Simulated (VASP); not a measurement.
# SrTl (P4/mmm) in VASP: further runs

Runs on SrTl. Level: PBEsol. Tasks: single point.

All numbers are computed with VASP 6.6.1; they aren't measurements. Logs are shortened: lines on timing, memory, paths and dates and some standing lists are left out, and cuts for length are marked.

## 1. The cell of the first run

It takes space group P4/mmm (No. 123, tetragonal). The conventional cell has a = 4.032 Å, b = 4.032 Å, c = 4.234 Å, α = 90.00°, β = 90.00°, γ = 90.00°. Sr (site symmetry 4/mmm) has 8 Tl at 3.55 Å and 6 Sr at 4.03 to 4.23 Å within 4.7 Å. Tl (site symmetry 4/mmm) has 8 Sr at 3.55 Å and 6 Tl at 4.03 to 4.23 Å within 4.7 Å.

## 2. Single point, PBEsol (strain +0.000 along x and y, +0.050 along z)

INCAR

```
SYSTEM = SrTl
PREC     = Accurate       ! precision mode
ENCUT    = 520            ! plane-wave cutoff, eV
EDIFF    = 1E-6           ! SCF threshold, eV
ISMEAR   = 0              ! smearing method
SIGMA    = 0.15           ! smearing width, eV
LREAL    = .FALSE.        ! projectors in reciprocal space
LASPH    = .TRUE.         ! aspherical terms in the spheres
NELM     = 60             ! most SCF steps
ALGO     = Fast           ! electronic algorithm
ISIF     = 2              ! what is computed and relaxed
LWAVE    = .FALSE.        ! write WAVECAR
LCHARG   = .FALSE.        ! write CHGCAR
GGA      = PS             ! functional
NBANDS   = 18             ! bands
```

KPOINTS

```
regular mesh
0
G
  12 12 12
  0 0 0
```

POSCAR

```
SrTl
1.0
    4.0320000000      0.0000000000      0.0000000000
    0.0000000000      4.0320000000      0.0000000000
    0.0000000000      0.0000000000      4.2336000000
Sr Tl
1 1
Direct
    0.0000000000      0.0000000000      0.0000000000
    0.5000000000      0.5000000000      0.5000000000
```

Potentials or basis: VASP PAW PBE potentials, release 64 (Sr_sv, Tl_d).

Run with:

```
> cat potpaw_PBE.64/Sr_sv/POTCAR potpaw_PBE.64/Tl_d/POTCAR > POTCAR
> mpirun -np 1 vasp_std > vasp.out
```

OUTCAR:

```text
SYSTEM = SrTl
   PREC = Accurate
   ENCUT = 520
   EDIFF = 1E-6
   ISMEAR = 0
   LREAL = .FALSE.
   LASPH = .TRUE.
   NELM = 60
   ISIF = 2
   GGA = PS

 ion  position               nearest neighbor table
   1  0.000  0.000  0.000-   2 3.55   2 3.55   2 3.55   2 3.55   2 3.55   2 3.55   2 3.55   2 3.55

   2  0.500  0.500  0.500-   1 3.55   1 3.55   1 3.55   1 3.55   1 3.55   1 3.55   1 3.55   1 3.55

  LATTYP: Found a simple tetragonal cell.
 ALAT       =     4.0320000000
 C/A-ratio  =     1.0500000000

  Lattice vectors:

 A1 = (   4.0320000000,   0.0000000000,   0.0000000000)
 A2 = (   0.0000000000,   4.0320000000,   0.0000000000)
 A3 = (   0.0000000000,   0.0000000000,   4.2336000000)

Analysis of symmetry for initial positions (statically):
=====================================================================
 Subroutine PRICEL returns:
 Original cell was already a primitive cell.

 Routine SETGRP: Setting up the symmetry group for a
 simple tetragonal supercell.

 Subroutine GETGRP returns: Found 16 space group operations
 (whereof 16 operations were pure point group operations)
 out of a pool of 16 trial point group operations.

The static configuration has the point symmetry D_4h.

Analysis of symmetry for dynamics (positions and initial velocities):
=====================================================================
 Subroutine PRICEL returns:
 Original cell was already a primitive cell.

 Routine SETGRP: Setting up the symmetry group for a
 simple tetragonal supercell.

 Subroutine GETGRP returns: Found 16 space group operations
 (whereof 16 operations were pure point group operations)
 out of a pool of 16 trial point group operations.

The dynamic configuration has the point symmetry D_4h.

 Subroutine INISYM returns: Found 16 space group operations
 (whereof 16 operations are pure point group operations),
 and found     1 'primitive' translations

----------------------------------------------------------------------------------------

                                     Primitive cell

  volume of cell :      68.8257

  direct lattice vectors                    reciprocal lattice vectors
     4.032000000  0.000000000  0.000000000     0.248015873  0.000000000  0.000000000
     0.000000000  4.032000000  0.000000000     0.000000000  0.248015873  0.000000000
     0.000000000  0.000000000  4.233600000     0.000000000  0.000000000  0.236205593

  length of vectors
     4.032000000  4.032000000  4.233600000     0.248015873  0.248015873  0.236205593

  position of ions in fractional coordinates (direct lattice)
     0.000000000  0.000000000  0.000000000
     0.500000000  0.500000000  0.500000000

  ion indices of the primitive-cell ions
   primitive index   ion index
                 1           1
                 2           2

----------------------------------------------------------------------------------------

 KPOINTS: regular mesh

Automatic generation of k-mesh.
 Grid dimensions read from file:
 generate k-points for:   12   12   12

 Generating k-lattice:

  Cartesian coordinates                     Fractional coordinates (reciprocal lattice)
     0.020667989  0.000000000  0.000000000     0.083333333  0.000000000  0.000000000
     0.000000000  0.020667989  0.000000000     0.000000000  0.083333333  0.000000000
     0.000000000  0.000000000  0.019683799     0.000000000  0.000000000  0.083333333

  Length of vectors
     0.020667989  0.020667989  0.019683799

  Shift w.r.t. Gamma in fractional coordinates (k-lattice)
     0.000000000  0.000000000  0.000000000

 Subroutine IBZKPT returns following result:
 ===========================================

 Found    196 irreducible k-points:

 Following reciprocal coordinates:
            Coordinates               Weight
  0.000000  0.000000  0.000000      1.000000
  0.083333  0.000000  0.000000      4.000000
  0.166667  0.000000  0.000000      4.000000
  0.250000  0.000000  0.000000      4.000000
  0.333333  0.000000  0.000000      4.000000
  0.416667  0.000000  0.000000      4.000000
[... 16 lines left out ...]
  0.333333  0.333333  0.000000      4.000000
  0.416667  0.333333  0.000000      8.000000
 [... further k-points ...]
   k-points           NKPTS =    196   k-points in BZ     NKDIM =    196   number of bands    NBANDS=     18
   number of dos      NEDOS =    301   number of ions     NIONS =      2
   total plane-waves  NPLWV =  28800
   dimension x,y,z NGX =    30 NGY =   30 NGZ =   32
   dimension x,y,z NGXF=    60 NGYF=   60 NGZF=   64
   ions per type =               1   1
   NGX,Y,Z   is equivalent  to a cutoff of  12.37, 12.37, 12.57 a.u.
   NGXF,Y,Z  is equivalent  to a cutoff of  24.74, 24.74, 25.13 a.u.
 SYSTEM =  SrTl
   PREC   = accura    normal or accurate (medium, high low for compatibility)
   ISTART =      0    job   : 0-new  1-cont  2-samecut
   ICHARG =      2    charge: 1-file 2-atom 10-const
   ISPIN  =      1    spin polarized calculation?
   LNONCOLLINEAR =      F non collinear calculations
   LSORBIT =      F    spin-orbit coupling
   LASPH  =      T    aspherical Exc in radial PAW
   ENCUT  =  520.0 eV  38.22 Ry    6.18 a.u.   7.50  7.50  7.87*2*pi/ulx,y,z
   NELM   =     60;   NELMIN=  2; NELMDL= -5     # of ELM steps
   EDIFF  = 0.1E-05   stopping-criterion for ELM
   LREAL  =      F    real-space projection
   EDIFFG = 0.1E-04   stopping-criterion for IOM
   NSW    =      0    number of steps for IOM
   IBRION =     -1    ionic relax: 0-MD 1-quasi-New 2-CG
   NFREE  =      0    steps in history (QN), initial steepest desc. (CG)
   ISIF   =      2    stress and relaxation
   ISYM   =      2    0-nonsym 1-usesym 2-fastsym
   POTIM  = 0.5000    time-step for ionic-motion
   TEBEG  =    0.0;   TEEND  =   0.0 temperature during run
   PSTRESS=    0.0 pullay stress
   NELECT =      23.0000    total number of electrons
   NUPDOWN=      -1.0000    fix difference up-down
   EMIN   =  10.00;   EMAX   =-10.00  energy-range for DOS
   EFERMI =   0.00;   METHOD = LEGACY
   ISMEAR =     0;   SIGMA  =   0.15  broadening in eV -4-tet -1-fermi 0-gaus
   EFERMI_NEDOS =   21; number of points for ismear=-14 and -15
   IALGO  =     68    algorithm
   IMIX   =      4    mixing-type and parameters
     AMIX     =   0.40;   BMIX     =  1.00
     AMIX_MAG =   1.60;   BMIX_MAG =  1.00
  volume/ion in A,a.u.               =      34.41       232.23
  Fermi-wavevector in a.u.,A,eV,Ry     =   1.136058  2.146838 17.560056  1.290628
  Thomas-Fermi vector in A             =   2.272763
   LORBIT       =      0    0 simple, 1 ext, 2 COOP (PROOUT), +10 PAW based schemes
   GGA     = PS    functional components
   LHFCALC =     F    Hartree Fock is set to
   AEXX    =    0.0000 exact exchange contribution
   IVDW    =     0    specifies the selected vdW correction
   LEPSILON=     F    determine dielectric tensor
   LRPA    =     F    only Hartree local field effects (RPA)
 non-spin polarized calculation
 RMM-DIIS sequential band-by-band and
 Gauss-broadening in eV      SIGMA  =   0.15
  energy-cutoff  :      520.00
  volume of cell :       68.83
 maximum number of plane-waves:      1896
 NGX is ok and might be reduce to    30
   NGX = 15   NGY = 15   NGZ = 15

 number of electron      23.0000007 magnetization

 Free energy of the ion-electron system (eV)
  ---------------------------------------------------
  ext. energy  EPLUGINS =         0.00000000
  ---------------------------------------------------
  free energy    TOTEN  =        -5.39373787 eV

  energy without entropy =       -5.37822121  energy(sigma->0) =       -5.38597954

 E-fermi :   3.9883     XC(G=0):  -9.2432

 val. band max:        3.9814749428   @ k =   0.2500   0.0833   0.3333
 cond. band min:       3.9884040474   @ k =   0.2500   0.2500   0.1667
 fundamental gap:      0.0069291046
 Fermi energy:         3.9882867636

 k-point     1 :       0.0000    0.0000    0.0000
  band No.  band energies     occupation
      1     -31.8367      2.00000
      2     -13.8201      2.00000
      3     -13.7934      2.00000
      4     -13.7934      2.00000
      5      -7.3901      2.00000
      6      -7.3644      2.00000
[... 10 lines left out ...]
     17       8.8440      0.00000
     18       8.8817      0.00000

 k-point     2 :       0.0833    0.0000    0.0000
  band No.  band energies     occupation
      1     -31.8359      2.00000
      2     -13.8191      2.00000
      3     -13.8087      2.00000
      4     -13.7924      2.00000
      5      -7.3830      2.00000
      6      -7.3600      2.00000
[... 10 lines left out ...]
     17       8.8475      0.00000
     18       8.9752      0.00000

 k-point     3 :       0.1667    0.0000    0.0000
  band No.  band energies     occupation
      1     -31.8339      2.00000
      2     -13.8499      2.00000
      3     -13.8163      2.00000
      4     -13.7897      2.00000
      5      -7.3720      2.00000
      6      -7.3396      2.00000
[... 10 lines left out ...]
     17       9.3232      0.00000
     18       9.6022      0.00000

 k-point     4 :       0.2500    0.0000    0.0000
  band No.  band energies     occupation
      1     -31.8311      2.00000
      2     -13.9055      2.00000
      3     -13.8125      2.00000
      4     -13.7860      2.00000
      5      -7.3655      2.00000
      6      -7.3034      2.00000
[... 375 lines left out ...]
      4     -13.7920      2.00000
      5      -7.3436      2.00000
      6      -7.3197      2.00000
[... 10 lines left out ...]
     17       9.4723      0.00000
     18      10.3876      0.00000

 k-point    23 :       0.3333    0.3333    0.0000
  band No.  band energies     occupation
      1     -31.8204      2.00000
      2     -13.9383      2.00000
      3     -13.9276      2.00000
      4     -13.7914      2.00000
      5      -7.3477      2.00000
      6      -7.3194      2.00000
[... 10 lines left out ...]
     17       9.1077      0.00000
     18      10.2219      0.00000

 k-point    24 :       0.4167    0.3333    0.0000
  band No.  band energies     occupation
      1     -31.8184      2.00000
      2     -13.9690      2.00000
      3     -13.9261      2.00000
      4     -13.7871      2.00000
      5      -7.3614      2.00000
      6      -7.3245      2.00000
[... 10 lines left out ...]
     17       9.4197      0.00000
     18       9.7745      0.00000

 [... further k-points ...]
[... 5 lines left out ...]
  --------------------------------------------------------------------------------------
  -------------------------------------------------------------------------------------
  Total       -0.5715808     -0.5715808     -0.8128134      0.0000000     -0.0000000      0.0000000
  in kB      -13.3056886    -13.3056886    -18.9212829      0.0000000     -0.0000000      0.0000000
  external PRESSURE =     -15.1775534 kB  Pullay stress =       0.0000000 kB

 VOLUME and BASIS-vectors are now :
 -----------------------------------------------------------------------------
  energy-cutoff  :      520.00
  volume of cell :       68.83
      direct lattice vectors                 reciprocal lattice vectors
     4.032000000  0.000000000  0.000000000     0.248015873  0.000000000  0.000000000
     0.000000000  4.032000000  0.000000000     0.000000000  0.248015873  0.000000000
     0.000000000  0.000000000  4.233600000     0.000000000  0.000000000  0.236205593

 POSITION                                       TOTAL-FORCE (eV/Angst)
 -----------------------------------------------------------------------------------
      0.00000      0.00000      0.00000         0.000000      0.000000      0.000000
      2.01600      2.01600      2.11680         0.000000      0.000000      0.000000
 -----------------------------------------------------------------------------------
    total drift:                                0.000000      0.000000      0.000000

  FREE ENERGIE OF THE ION-ELECTRON SYSTEM (eV)
  ---------------------------------------------------
  free  energy   TOTEN  =        -5.3937378739 eV

  energy  without entropy=       -5.3782212102  energy(sigma->0) =       -5.38597954
```

Wall time 99 s (1 thread of Intel Xeon 6975P-C (Granite Rapids), shared host); peak memory 0.37 GiB.

Results:

| Property | Result |
| --- | --- |
| Free energy | -5.3937 eV |
| Pressure | -1.5 GPa |
| Band gap on the k mesh | zero (an odd number of electrons rules out a gap without spin polarisation) |

Stress tensor (GPa, compression positive):
```
-1.33  0.00  0.00
 0.00 -1.33  0.00
 0.00  0.00 -1.89
```

Caveat: the cell differs from its parent crystal (strain +0.000 along x and y, +0.050 along z); the PAW data sets were made with another functional, which shifts forces and pressure a little; spin-orbit coupling is left out, which moves the levels of the heavy elements.

## 3. Single point, PBEsol (strain +0.025 along x and y, +0.000 along z)

INCAR

```
SYSTEM = SrTl
  ALGO = Fast
  EDIFF = 1E-6
  ENCUT = 520
  GGA = PS
  ISIF = 2
  ISMEAR = 0
  LASPH = .TRUE.
  LCHARG = .TRUE.
  LELF = .TRUE.
  LREAL = .FALSE.
  LVHAR = .TRUE.
  LWAVE = .FALSE.
  NBANDS = 18
  NELM = 100
  PREC = Accurate
  SIGMA = 0.15
```

KPOINTS

```
k-points
0
G
  12 12 12
  0 0 0
```

POSCAR

```
SrTl
1.0
    4.1328000000      0.0000000000      0.0000000000
    0.0000000000      4.1328000000      0.0000000000
    0.0000000000      0.0000000000      4.0320000000
Sr Tl
1 1
Direct
    0.0000000000      0.0000000000      0.0000000000
    0.5000000000      0.5000000000      0.5000000000
```

Potentials or basis: VASP PAW PBE potentials, release 64 (Sr_sv, Tl_d).

Run with:

```
> cat potpaw_PBE.64/Sr_sv/POTCAR potpaw_PBE.64/Tl_d/POTCAR > POTCAR
> mpirun -np 1 vasp_std > vasp.out
```

It took 80 s on 1 thread of Intel Xeon 6975P-C (Granite Rapids), shared host; peak memory 0.37 GiB.

It converged, with:

```yaml
Free_energy: -5.3957 eV
Pressure: -1.5 GPa
Band_gap_on_the_k_mesh: zero (an odd number of electrons rules out a gap without spin polarisation)
```

Stress tensor (GPa, compression positive):
```
-1.66  0.00  0.00
 0.00 -1.66  0.00
 0.00  0.00 -1.30
```

Levels at points of the mesh, in eV from the Fermi level:
```csv
k point,band 9,band 10,band 11,band 12,band 13,band 14
"(0.00, 0.00, 0.00)",-11.26,-7.73,1.23,1.24,2.63,2.63
"(0.50, 0.00, 0.00)",-11.24,-6.37,-2.91,1.48,1.60,1.81
"(0.50, 0.50, 0.00)",-11.16,-5.99,-0.86,-0.86,0.81,3.74
"(0.00, 0.00, 0.50)",-11.22,-6.25,-2.86,1.52,1.52,1.67
"(0.50, 0.00, 0.50)",-11.15,-5.87,-0.85,-0.75,0.93,3.51
"(0.50, 0.50, 0.50)",-11.14,-4.75,-1.35,-1.33,-1.33,4.11
```

Caveat: the cell differs from its parent crystal (strain +0.025 along x and y, +0.000 along z); the PAW data sets were made with another functional, which shifts forces and pressure a little; spin-orbit coupling is left out, which moves the levels of the heavy elements.

[end of part 1 of 2]
